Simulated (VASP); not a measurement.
# CsO (Immm) in VASP: a series of runs

The runs below take CsO through single point, with r2SCAN.

All numbers are computed with VASP 6.6.1; they aren't measurements. Logs are shortened: lines on timing, memory, paths and dates and some standing lists are left out, and cuts for length are marked.

## 1. The cell of the first run

It takes space group Immm (No. 71, orthorhombic). The conventional cell has a = 4.322 Å, b = 6.430 Å, c = 7.517 Å, α = 90.00°, β = 90.00°, γ = 90.00°. Within 3.9 Å of Cs (site symmetry mm2) lie 6 O at 2.97 to 3.08 Å and 6 Cs at 3.76 to 3.87 Å. Within 2.1 Å of O (site symmetry m2m) lie 1 O at 1.54 Å.

## 2. Single point, r2SCAN

Input file POSCAR:

```
CsO
1.0
   -2.1610000000      3.2150000000      3.7585000000
    2.1610000000     -3.2150000000      3.7585000000
    2.1610000000      3.2150000000     -3.7585000000
Cs O
2 2
Direct
    0.2500000000      0.2500000000      0.0000000000
    0.7500000000      0.7500000000      0.0000000000
    0.6200000000      0.0000000000      0.6200000000
    0.3800000000      0.0000000000      0.3800000000
```

Input file INCAR.step1:

```
PREC = Accurate ; ENCUT = 520
ISMEAR = 0 ; SIGMA = 0.02
LREAL = False ; LASPH = True
NELM = 60 ; NBANDS = 23
GGA = PE ; ALGO = Normal
EDIFF = 1E-4 ; LWAVE = True
LCHARG = False
```

Input file INCAR.step2:

```
PREC = Accurate ; ENCUT = 520
EDIFF = 1E-7 ; ISMEAR = 0
SIGMA = 0.02 ; LREAL = False
LASPH = True ; NELM = 60
ALGO = Normal ; ISIF = 2
LWAVE = False ; LCHARG = True
METAGGA = R2SCAN ; LMIXTAU = True
LELF = True ; LVHAR = True
NBANDS = 23 ; ISTART = 1
```

Input file KPOINTS:

```
Automatic mesh
0
Gamma
  8 8 8
```

Potentials or basis: VASP PAW PBE potentials, release 64 (Cs_sv, O).

Command:

```console
> cat potpaw_PBE.64/Cs_sv/POTCAR potpaw_PBE.64/O/POTCAR > POTCAR
> cp INCAR.step1 INCAR
> mpirun -np 1 vasp_std > vasp.out
> cp INCAR.step2 INCAR
> mpirun -np 1 vasp_std > vasp.out
```

OUTCAR:

```text
PREC = Accurate
   ENCUT = 520
   EDIFF = 1E-7
   ISMEAR = 0
   LREAL = False
   LASPH = True
   NELM = 60
   ISIF = 2
   METAGGA = R2SCAN
   ISTART = 1

 ion  position               nearest neighbor table
   1  0.250  0.250  0.000-
   2  0.750  0.750  0.000-
   3  0.620  0.000  0.620-   4 1.54
   4  0.380  0.000  0.380-   3 1.54

  LATTYP: Found a body centered orthorhombic cell.
 ALAT       =     4.3220000000
 B/A-ratio  =     1.4877371587
 C/A-ratio  =     1.7392410921

  Lattice vectors:

 A1 = (  -2.1610000000,   3.2150000000,   3.7585000000)
 A2 = (   2.1610000000,  -3.2150000000,   3.7585000000)
 A3 = (   2.1610000000,   3.2150000000,  -3.7585000000)

Analysis of symmetry for initial positions (statically):
=====================================================================
 Subroutine PRICEL returns:
 Original cell was already a primitive cell.

 Routine SETGRP: Setting up the symmetry group for a
 body centered orthorhombic supercell.

 Subroutine GETGRP returns: Found  8 space group operations
 (whereof  8 operations were pure point group operations)
 out of a pool of  8 trial point group operations.

The static configuration has the point symmetry D_2h.

Analysis of symmetry for dynamics (positions and initial velocities):
=====================================================================
 Subroutine PRICEL returns:
 Original cell was already a primitive cell.

 Routine SETGRP: Setting up the symmetry group for a
 body centered orthorhombic supercell.

 Subroutine GETGRP returns: Found  8 space group operations
 (whereof  8 operations were pure point group operations)
 out of a pool of  8 trial point group operations.

The dynamic configuration has the point symmetry D_2h.

 Subroutine INISYM returns: Found  8 space group operations
 (whereof  8 operations are pure point group operations),
 and found     1 'primitive' translations

----------------------------------------------------------------------------------------

                                     Primitive cell

  volume of cell :     104.4504

  direct lattice vectors                    reciprocal lattice vectors
[... 79 lines left out ...]
   NGX,Y,Z   is equivalent  to a cutoff of  12.32, 12.32, 12.32 a.u.
   NGXF,Y,Z  is equivalent  to a cutoff of  24.64, 24.64, 24.64 a.u.
 SYSTEM =  unknown system
   PREC   = accura    normal or accurate (medium, high low for compatibility)
   ISTART =      1    job   : 0-new  1-cont  2-samecut
   ICHARG =      0    charge: 1-file 2-atom 10-const
   ISPIN  =      1    spin polarized calculation?
   LNONCOLLINEAR =      F non collinear calculations
   LSORBIT =      F    spin-orbit coupling
   LASPH  =      T    aspherical Exc in radial PAW
   ENCUT  =  520.0 eV  38.22 Ry    6.18 a.u.  10.04 10.04 10.04*2*pi/ulx,y,z
   NELM   =     60;   NELMIN=  2; NELMDL=  0     # of ELM steps
   EDIFF  = 0.1E-06   stopping-criterion for ELM
   LREAL  =      F    real-space projection
   EDIFFG = 0.1E-05   stopping-criterion for IOM
   NSW    =      0    number of steps for IOM
   IBRION =     -1    ionic relax: 0-MD 1-quasi-New 2-CG
   NFREE  =      0    steps in history (QN), initial steepest desc. (CG)
   ISIF   =      2    stress and relaxation
   ISYM   =      2    0-nonsym 1-usesym 2-fastsym
   POTIM  = 0.5000    time-step for ionic-motion
   TEBEG  =    0.0;   TEEND  =   0.0 temperature during run
   PSTRESS=    0.0 pullay stress
   NELECT =      30.0000    total number of electrons
   NUPDOWN=      -1.0000    fix difference up-down
   EMIN   =  10.00;   EMAX   =-10.00  energy-range for DOS
   EFERMI =   0.00;   METHOD = LEGACY
   ISMEAR =     0;   SIGMA  =   0.02  broadening in eV -4-tet -1-fermi 0-gaus
   EFERMI_NEDOS =   21; number of points for ismear=-14 and -15
   IALGO  =     38    algorithm
   IMIX   =      4    mixing-type and parameters
     AMIX     =   0.40;   BMIX     =  1.00
     AMIX_MAG =   1.60;   BMIX_MAG =  1.00
  volume/ion in A,a.u.               =      26.11       176.22
  Fermi-wavevector in a.u.,A,eV,Ry     =   1.080136  2.041161 15.873836  1.166694
  Thomas-Fermi vector in A             =   2.216119
   LORBIT       =      0    0 simple, 1 ext, 2 COOP (PROOUT), +10 PAW based schemes
   METAGGA = R2SCAN    functional components
   LHFCALC =     F    Hartree Fock is set to
   AEXX    =    0.0000 exact exchange contribution
   IVDW    =     0    specifies the selected vdW correction
   LEPSILON=     F    determine dielectric tensor
   LRPA    =     F    only Hartree local field effects (RPA)
 non-spin polarized calculation
 Gauss-broadening in eV      SIGMA  =   0.02
  energy-cutoff  :      520.00
  volume of cell :      104.45
 maximum number of plane-waves:      2831
   NGX = 21   NGY = 21   NGZ = 21

 number of electron      30.0000004 magnetization

 Free energy of the ion-electron system (eV)
  ---------------------------------------------------
  ext. energy  EPLUGINS =         0.00000000
  ---------------------------------------------------
  free energy    TOTEN  =       -66.58046025 eV

  energy without entropy =      -66.58046025  energy(sigma->0) =      -66.58046025

 E-fermi :   2.2607     XC(G=0):  -9.0259

 val. band max:        2.1099430047   @ k =   0.0000   0.0000   0.0000
 cond. band min:       4.3194545833   @ k =   0.1250  -0.1250   0.1250
 fundamental gap:      2.2095115786
 Fermi energy:         2.2607278938

 k-point     1 :       0.0000    0.0000    0.0000
  band No.  band energies     occupation
      1     -20.6840      2.00000
      2     -20.0065      2.00000
      3     -18.5234      2.00000
      4     -13.2446      2.00000
      5      -7.5215      2.00000
      6      -7.3209      2.00000
[... 613 lines left out ...]
     22       9.6303      0.00000
     23       9.8737      0.00000

 [... further k-points ...]
[... 5 lines left out ...]
  --------------------------------------------------------------------------------------
  -------------------------------------------------------------------------------------
  Total        0.0296309     -0.6709940      0.1680743     -0.0000000      0.0000000      0.0000000
  in kB        0.4545122    -10.2924535      2.5781102     -0.0000000      0.0000000      0.0000000
  external PRESSURE =      -2.4199437 kB  Pullay stress =       0.0000000 kB

 VOLUME and BASIS-vectors are now :
 -----------------------------------------------------------------------------
  energy-cutoff  :      520.00
  volume of cell :      104.45
      direct lattice vectors                 reciprocal lattice vectors
    -2.161000000  3.215000000  3.758500000     0.000000000  0.155520995  0.133031795
     2.161000000 -3.215000000  3.758500000     0.231374364  0.000000000  0.133031795
     2.161000000  3.215000000 -3.758500000     0.231374364  0.155520995  0.000000000

 POSITION                                       TOTAL-FORCE (eV/Angst)
 -----------------------------------------------------------------------------------
      0.00000      0.00000      1.87925        -0.000000      0.000000      0.116400
      0.00000      0.00000      5.63775         0.000000      0.000000     -0.116400
      0.00000      3.98660      0.00000        -0.000000     -0.635525      0.000000
      0.00000      2.44340      0.00000         0.000000      0.635525      0.000000
 -----------------------------------------------------------------------------------
    total drift:                               -0.000000     -0.000000      0.000000

  FREE ENERGIE OF THE ION-ELECTRON SYSTEM (eV)
  ---------------------------------------------------
  free  energy   TOTEN  =       -66.5804602461 eV

  energy  without entropy=      -66.5804602461  energy(sigma->0) =      -66.58046025
```

OUTCAR.step1:

```text
PREC = Accurate
   ENCUT = 520
   ISMEAR = 0
   LREAL = False
   LASPH = True
[... 853 lines left out ...]
      0.00000      0.00000      1.87925         0.000000      0.000000      0.102910
      0.00000      0.00000      5.63775        -0.000000      0.000000     -0.102910
      0.00000      3.98660      0.00000        -0.000000     -0.524477     -0.000000
      0.00000      2.44340      0.00000        -0.000000      0.524477      0.000000
 -----------------------------------------------------------------------------------
    total drift:                               -0.000000     -0.000000      0.000000

  FREE ENERGIE OF THE ION-ELECTRON SYSTEM (eV)
  ---------------------------------------------------
  free  energy   TOTEN  =       -15.6354630994 eV

  energy  without entropy=      -15.6354630994  energy(sigma->0) =      -15.63546310
```

OSZICAR.step1:

```text
N       E                     dE             d eps       ncg     rms          rms(c)
DAV:   1     0.201191453333E+03    0.20119E+03   -0.13687E+04  4370   0.114E+03
DAV:   2    -0.398294773149E+01   -0.20517E+03   -0.19493E+03  6144   0.227E+02
DAV:   3    -0.191372086599E+02   -0.15154E+02   -0.15085E+02  5917   0.686E+01
DAV:   4    -0.192577195446E+02   -0.12051E+00   -0.12049E+00  5189   0.685E+00
DAV:   5    -0.192587395757E+02   -0.10200E-02   -0.10200E-02  6091   0.564E-01    0.101E+01
DAV:   6    -0.158283111728E+02    0.34304E+01   -0.77630E+00  5385   0.226E+01    0.370E+00
DAV:   7    -0.157128286277E+02    0.11548E+00   -0.17309E+00  5472   0.672E+00    0.252E+00
DAV:   8    -0.156804847229E+02    0.32344E-01   -0.69178E-01  4755   0.476E+00    0.145E+00
DAV:   9    -0.156392252582E+02    0.41259E-01   -0.41271E-01  5331   0.334E+00    0.693E-01
DAV:  10    -0.156363561247E+02    0.28691E-02   -0.94759E-02  5154   0.161E+00    0.319E-01
DAV:  11    -0.156352886789E+02    0.10674E-02   -0.11687E-02  4772   0.620E-01    0.684E-02
DAV:  12    -0.156354661329E+02   -0.17745E-03   -0.19694E-03  5630   0.223E-01    0.489E-02
DAV:  13    -0.156354630994E+02    0.30334E-05   -0.60610E-04  5057   0.123E-01
   1 F= -.15635463E+02 E0= -.15635463E+02  d E =-.104299E-11
```

Wall time 5.5 min (1 thread of Intel Xeon 6975P-C (Granite Rapids), shared host); peak memory 0.38 GiB.

Results:

```yaml
Free_energy: -66.5805 eV
Pressure: -0.2 GPa
Largest_force: 0.636 eV/Å
Band_gap_on_the_k_mesh: 2.21 eV (least direct gap 2.35 eV)
```

Forces on the atoms (eV/Å):
```
Cs   0.000  0.000  0.116
Cs   0.000  0.000 -0.116
O    0.000 -0.636  0.000
O    0.000  0.636  0.000
```

Caveat: the PAW data sets were made with another functional, which shifts forces and pressure a little; spin-orbit coupling is left out, which moves the levels of the heavy elements.

## 3. Single point, r2SCAN (27.09 Å³/atom)

This run uses another cell than the first one, of 27.09 Å³/atom.

Input file POSCAR:

```
CsO
1.0
   -2.1808505134      3.2638161831      3.8061405444
    2.1808505134     -3.2638161831      3.8061405444
    2.1808505134      3.2638161831     -3.8061405444
Cs O
2 2
Direct
    0.2562807924      0.2562807924      0.0000000000
    0.7437192076      0.7437192076      0.0000000000
    0.6148145041      0.0000000000      0.6148145041
    0.3851854959      0.0000000000      0.3851854959
```

Input file INCAR.step1:

```
  ALGO = Normal
  EDIFF = 1E-4
  ENCUT = 520
  GGA = PE
  ISMEAR = 0
  LASPH = T
  LCHARG = F
  LREAL = F
  LWAVE = T
  NBANDS = 23
  NELM = 100
  PREC = Accurate
  SIGMA = 0.02
```

Input file INCAR.step2:

```
  ALGO = Normal
  EDIFF = 1E-7
  ENCUT = 520
  ISIF = 2
  ISMEAR = 0
  ISTART = 1
  LASPH = T
  LCHARG = T
  LELF = T
  LMIXTAU = T
  LREAL = F
  LVHAR = T
  LWAVE = F
  METAGGA = R2SCAN
  NBANDS = 23
  NELM = 100
  PREC = Accurate
  SIGMA = 0.02
```

Input file KPOINTS:

```
k-points
0
Gamma
  8 8 8
```

Potentials or basis: VASP PAW PBE potentials, release 64 (Cs_sv, O).

Command:

```console
> cat potpaw_PBE.64/Cs_sv/POTCAR potpaw_PBE.64/O/POTCAR > POTCAR
> cp INCAR.step1 INCAR
> mpirun -np 1 vasp_std > vasp.out
> cp INCAR.step2 INCAR
> mpirun -np 1 vasp_std > vasp.out
```

OUTCAR:

```text
EDIFF = 1E-7
   ENCUT = 520
   ISIF = 2
   ISMEAR = 0
   ISTART = 1
   LASPH = T
   LREAL = F
   METAGGA = R2SCAN
   NELM = 100
   PREC = Accurate

 ion  position               nearest neighbor table
   1  0.256  0.256  0.000-
   2  0.744  0.744  0.000-
   3  0.615  0.000  0.615-   4 1.50
   4  0.385  0.000  0.385-   3 1.50

  LATTYP: Found a body centered orthorhombic cell.
 ALAT       =     4.3617010268
 B/A-ratio  =     1.4965795056
 C/A-ratio  =     1.7452551291

[... 198 lines left out ...]
      5      -7.6548      2.00000
      6      -7.4501      2.00000
[... 613 lines left out ...]
     22       9.3437      0.00000
     23       9.5057      0.00000

 [... further k-points ...]
[... 5 lines left out ...]
  --------------------------------------------------------------------------------------
  -------------------------------------------------------------------------------------
  Total       -0.3304595     -0.0179665     -0.3541926     -0.0000000      0.0000000      0.0000000
  in kB       -4.8857636     -0.2656308     -5.2366519     -0.0000000      0.0000000      0.0000000
  external PRESSURE =      -3.4626821 kB  Pullay stress =       0.0000000 kB

 VOLUME and BASIS-vectors are now :
 -----------------------------------------------------------------------------
  energy-cutoff  :      520.00
  volume of cell :      108.37
      direct lattice vectors                 reciprocal lattice vectors
    -2.180850513  3.263816183  3.806140544     0.000000000  0.153194902  0.131366668
     2.180850513 -3.263816183  3.806140544     0.229268351  0.000000000  0.131366668
     2.180850513  3.263816183 -3.806140544     0.229268351  0.153194902  0.000000000

 POSITION                                       TOTAL-FORCE (eV/Angst)
 -----------------------------------------------------------------------------------
      0.00000      0.00000      1.95088        -0.000000     -0.000000     -0.034871
      0.00000      0.00000      5.66140         0.000000      0.000000      0.034871
      0.00000      4.01328      0.00000         0.000000      0.279873      0.000000
      0.00000      2.51435      0.00000        -0.000000     -0.279873     -0.000000
 -----------------------------------------------------------------------------------
    total drift:                                0.000000      0.000000     -0.000000

  FREE ENERGIE OF THE ION-ELECTRON SYSTEM (eV)
  ---------------------------------------------------
  free  energy   TOTEN  =       -66.5906234014 eV

  energy  without entropy=      -66.5906234014  energy(sigma->0) =      -66.59062340
```

Wall time 8.7 min (1 thread of Intel Xeon 6975P-C (Granite Rapids), shared host); peak memory 0.41 GiB.

Results:

- Free energy: -66.5906 eV
- Pressure: -0.3 GPa
- Largest force: 0.280 eV/Å
- Band gap on the k mesh: 2.07 eV (least direct gap 2.19 eV)

Forces in eV/Å, atoms in the order of the input:
```
Cs   0.000  0.000 -0.035
Cs   0.000  0.000  0.035
O    0.000  0.280  0.000
O    0.000 -0.280  0.000
```

Levels at points of the mesh, in eV from the valence-band top:
```tsv
k point	band 12	band 13	band 14	band 15	band 16	band 17	band 18	band 19
(0.00, 0.00, 0.00)	-3.96	-3.93	-0.64	0.00	2.19	2.56	3.30	4.53
(0.50, 0.00, 0.00)	-3.93	-3.79	-0.48	-0.38	2.76	4.17	4.46	5.26
(0.00, 0.50, 0.00)	-3.60	-3.50	-0.70	-0.36	2.99	4.08	5.27	5.56
(0.50, 0.50, 0.00)	-3.64	-3.54	-0.70	-0.64	3.09	3.17	3.88	4.76
(0.50, 0.50, 0.50)	-4.08	-3.67	-0.54	-0.39	2.34	4.12	4.30	4.31
```

Caveat: the PAW data sets were made with another functional, which shifts forces and pressure a little; spin-orbit coupling is left out, which moves the levels of the heavy elements. A k mesh can miss the band edges.

## 4. Single point, r2SCAN (27.88 Å³/atom)

This run uses another cell than the first one, of 27.88 Å³/atom.

Input file POSCAR:

```
CsO
1.0
   -2.1996743787      3.3011204937      3.8395937647
    2.1996743787     -3.3011204937      3.8395937647
    2.1996743787      3.3011204937     -3.8395937647
Cs O
2 2
Direct
    0.2585065002      0.2585065002      0.0000000000
    0.7414934998      0.7414934998      0.0000000000
    0.6136559863      0.0000000000      0.6136559863
    0.3863440137      0.0000000000      0.3863440137
```

Input file INCAR.step1:

```
PREC = Accurate
ENCUT = 520
ISMEAR = 0
SIGMA = 0.02
LREAL = F
LASPH = T
NELM = 60
NBANDS = 23
GGA = PE
ALGO = Normal
EDIFF = 1E-4
LWAVE = T
LCHARG = F
```

Input file INCAR.step2:

```
PREC = Accurate
ENCUT = 520
EDIFF = 1E-7
ISMEAR = 0
SIGMA = 0.02
LREAL = F
LASPH = T
NELM = 60
ALGO = Normal
ISIF = 2
LWAVE = F
LCHARG = T
METAGGA = R2SCAN
LMIXTAU = T
LELF = T
LVHAR = T
NBANDS = 23
ISTART = 1
```

Input file KPOINTS:

```
Automatic mesh
0
Gamma
  8 8 8
```

Command:

```console
> cat potpaw_PBE.64/Cs_sv/POTCAR potpaw_PBE.64/O/POTCAR > POTCAR
> cp INCAR.step1 INCAR
> mpirun -np 1 vasp_std > vasp.out
> cp INCAR.step2 INCAR
> mpirun -np 1 vasp_std > vasp.out
```

Wall time 8.9 min (1 thread of Intel Xeon 6975P-C (Granite Rapids), shared host); peak memory 0.41 GiB.

The run converged. Its results:

| Property | Result |
| --- | --- |
| Free energy | -66.5751 eV |
| Pressure | -0.9 GPa |
| Largest force | 0.278 eV/Å |
| Band gap on the k mesh | 2.00 eV (least direct gap 2.10 eV) |

Forces in eV/Å, atoms in the order of the input:
```
Cs   0.000  0.000 -0.036
Cs   0.000  0.000  0.036
O    0.000  0.278  0.000
O    0.000 -0.278  0.000
```

Stress tensor (GPa, compression positive):
```
-1.06  0.00  0.00
 0.00 -0.59  0.00
 0.00  0.00 -1.07
```

Levels at points of the mesh, in eV from the valence-band top:
```
           k point  band 13  band 14  band 15  band 16  band 17  band 18
(0.00, 0.00, 0.00)    -3.91    -0.60     0.00     2.10     2.55     3.29
(0.50, 0.00, 0.00)    -3.76    -0.45    -0.34     2.69     4.15     4.46
(0.00, 0.50, 0.00)    -3.49    -0.66    -0.35     2.92     4.06     5.20
(0.50, 0.50, 0.00)    -3.52    -0.66    -0.60     3.04     3.12     3.83
(0.50, 0.50, 0.50)    -3.65    -0.49    -0.36     2.34     4.01     4.22
```

Caveat: the PAW data sets were made with another functional, which shifts forces and pressure a little; spin-orbit coupling is left out, which moves the levels of the heavy elements. A k mesh can miss the band edges.

## 5. The runs side by side

```csv
cell,gap on the mesh (eV),pressure (GPa),largest force (eV/Å)
"a = 5.397 Å, angles 132.8, 106.9, 91.7°, 4 atoms, atomic positions A",2.21,-0.2,0.64
"a = 5.468 Å, angles 133.0, 106.7, 91.8°, 4 atoms, atomic positions B",2.07,-0.3,0.28
"a = 5.521 Å, angles 133.0, 106.6, 91.9°, 4 atoms, atomic positions C",2.00,-0.9,0.28
```

Alike in all rows: task single point; level r2SCAN; potentials or basis VASP PAW PBE potentials, release 64 (Cs_sv, O); no spin polarisation; k mesh 8 × 8 × 8; cutoff (eV) 520; smearing gaussian 0.02 eV.

Caveats: the PAW data sets were made with another functional, which shifts forces and pressure a little; spin-orbit coupling is left out, which moves the levels of the heavy elements.

Total energies depend on the potentials used, so only differences within one code and one set of settings carry meaning.
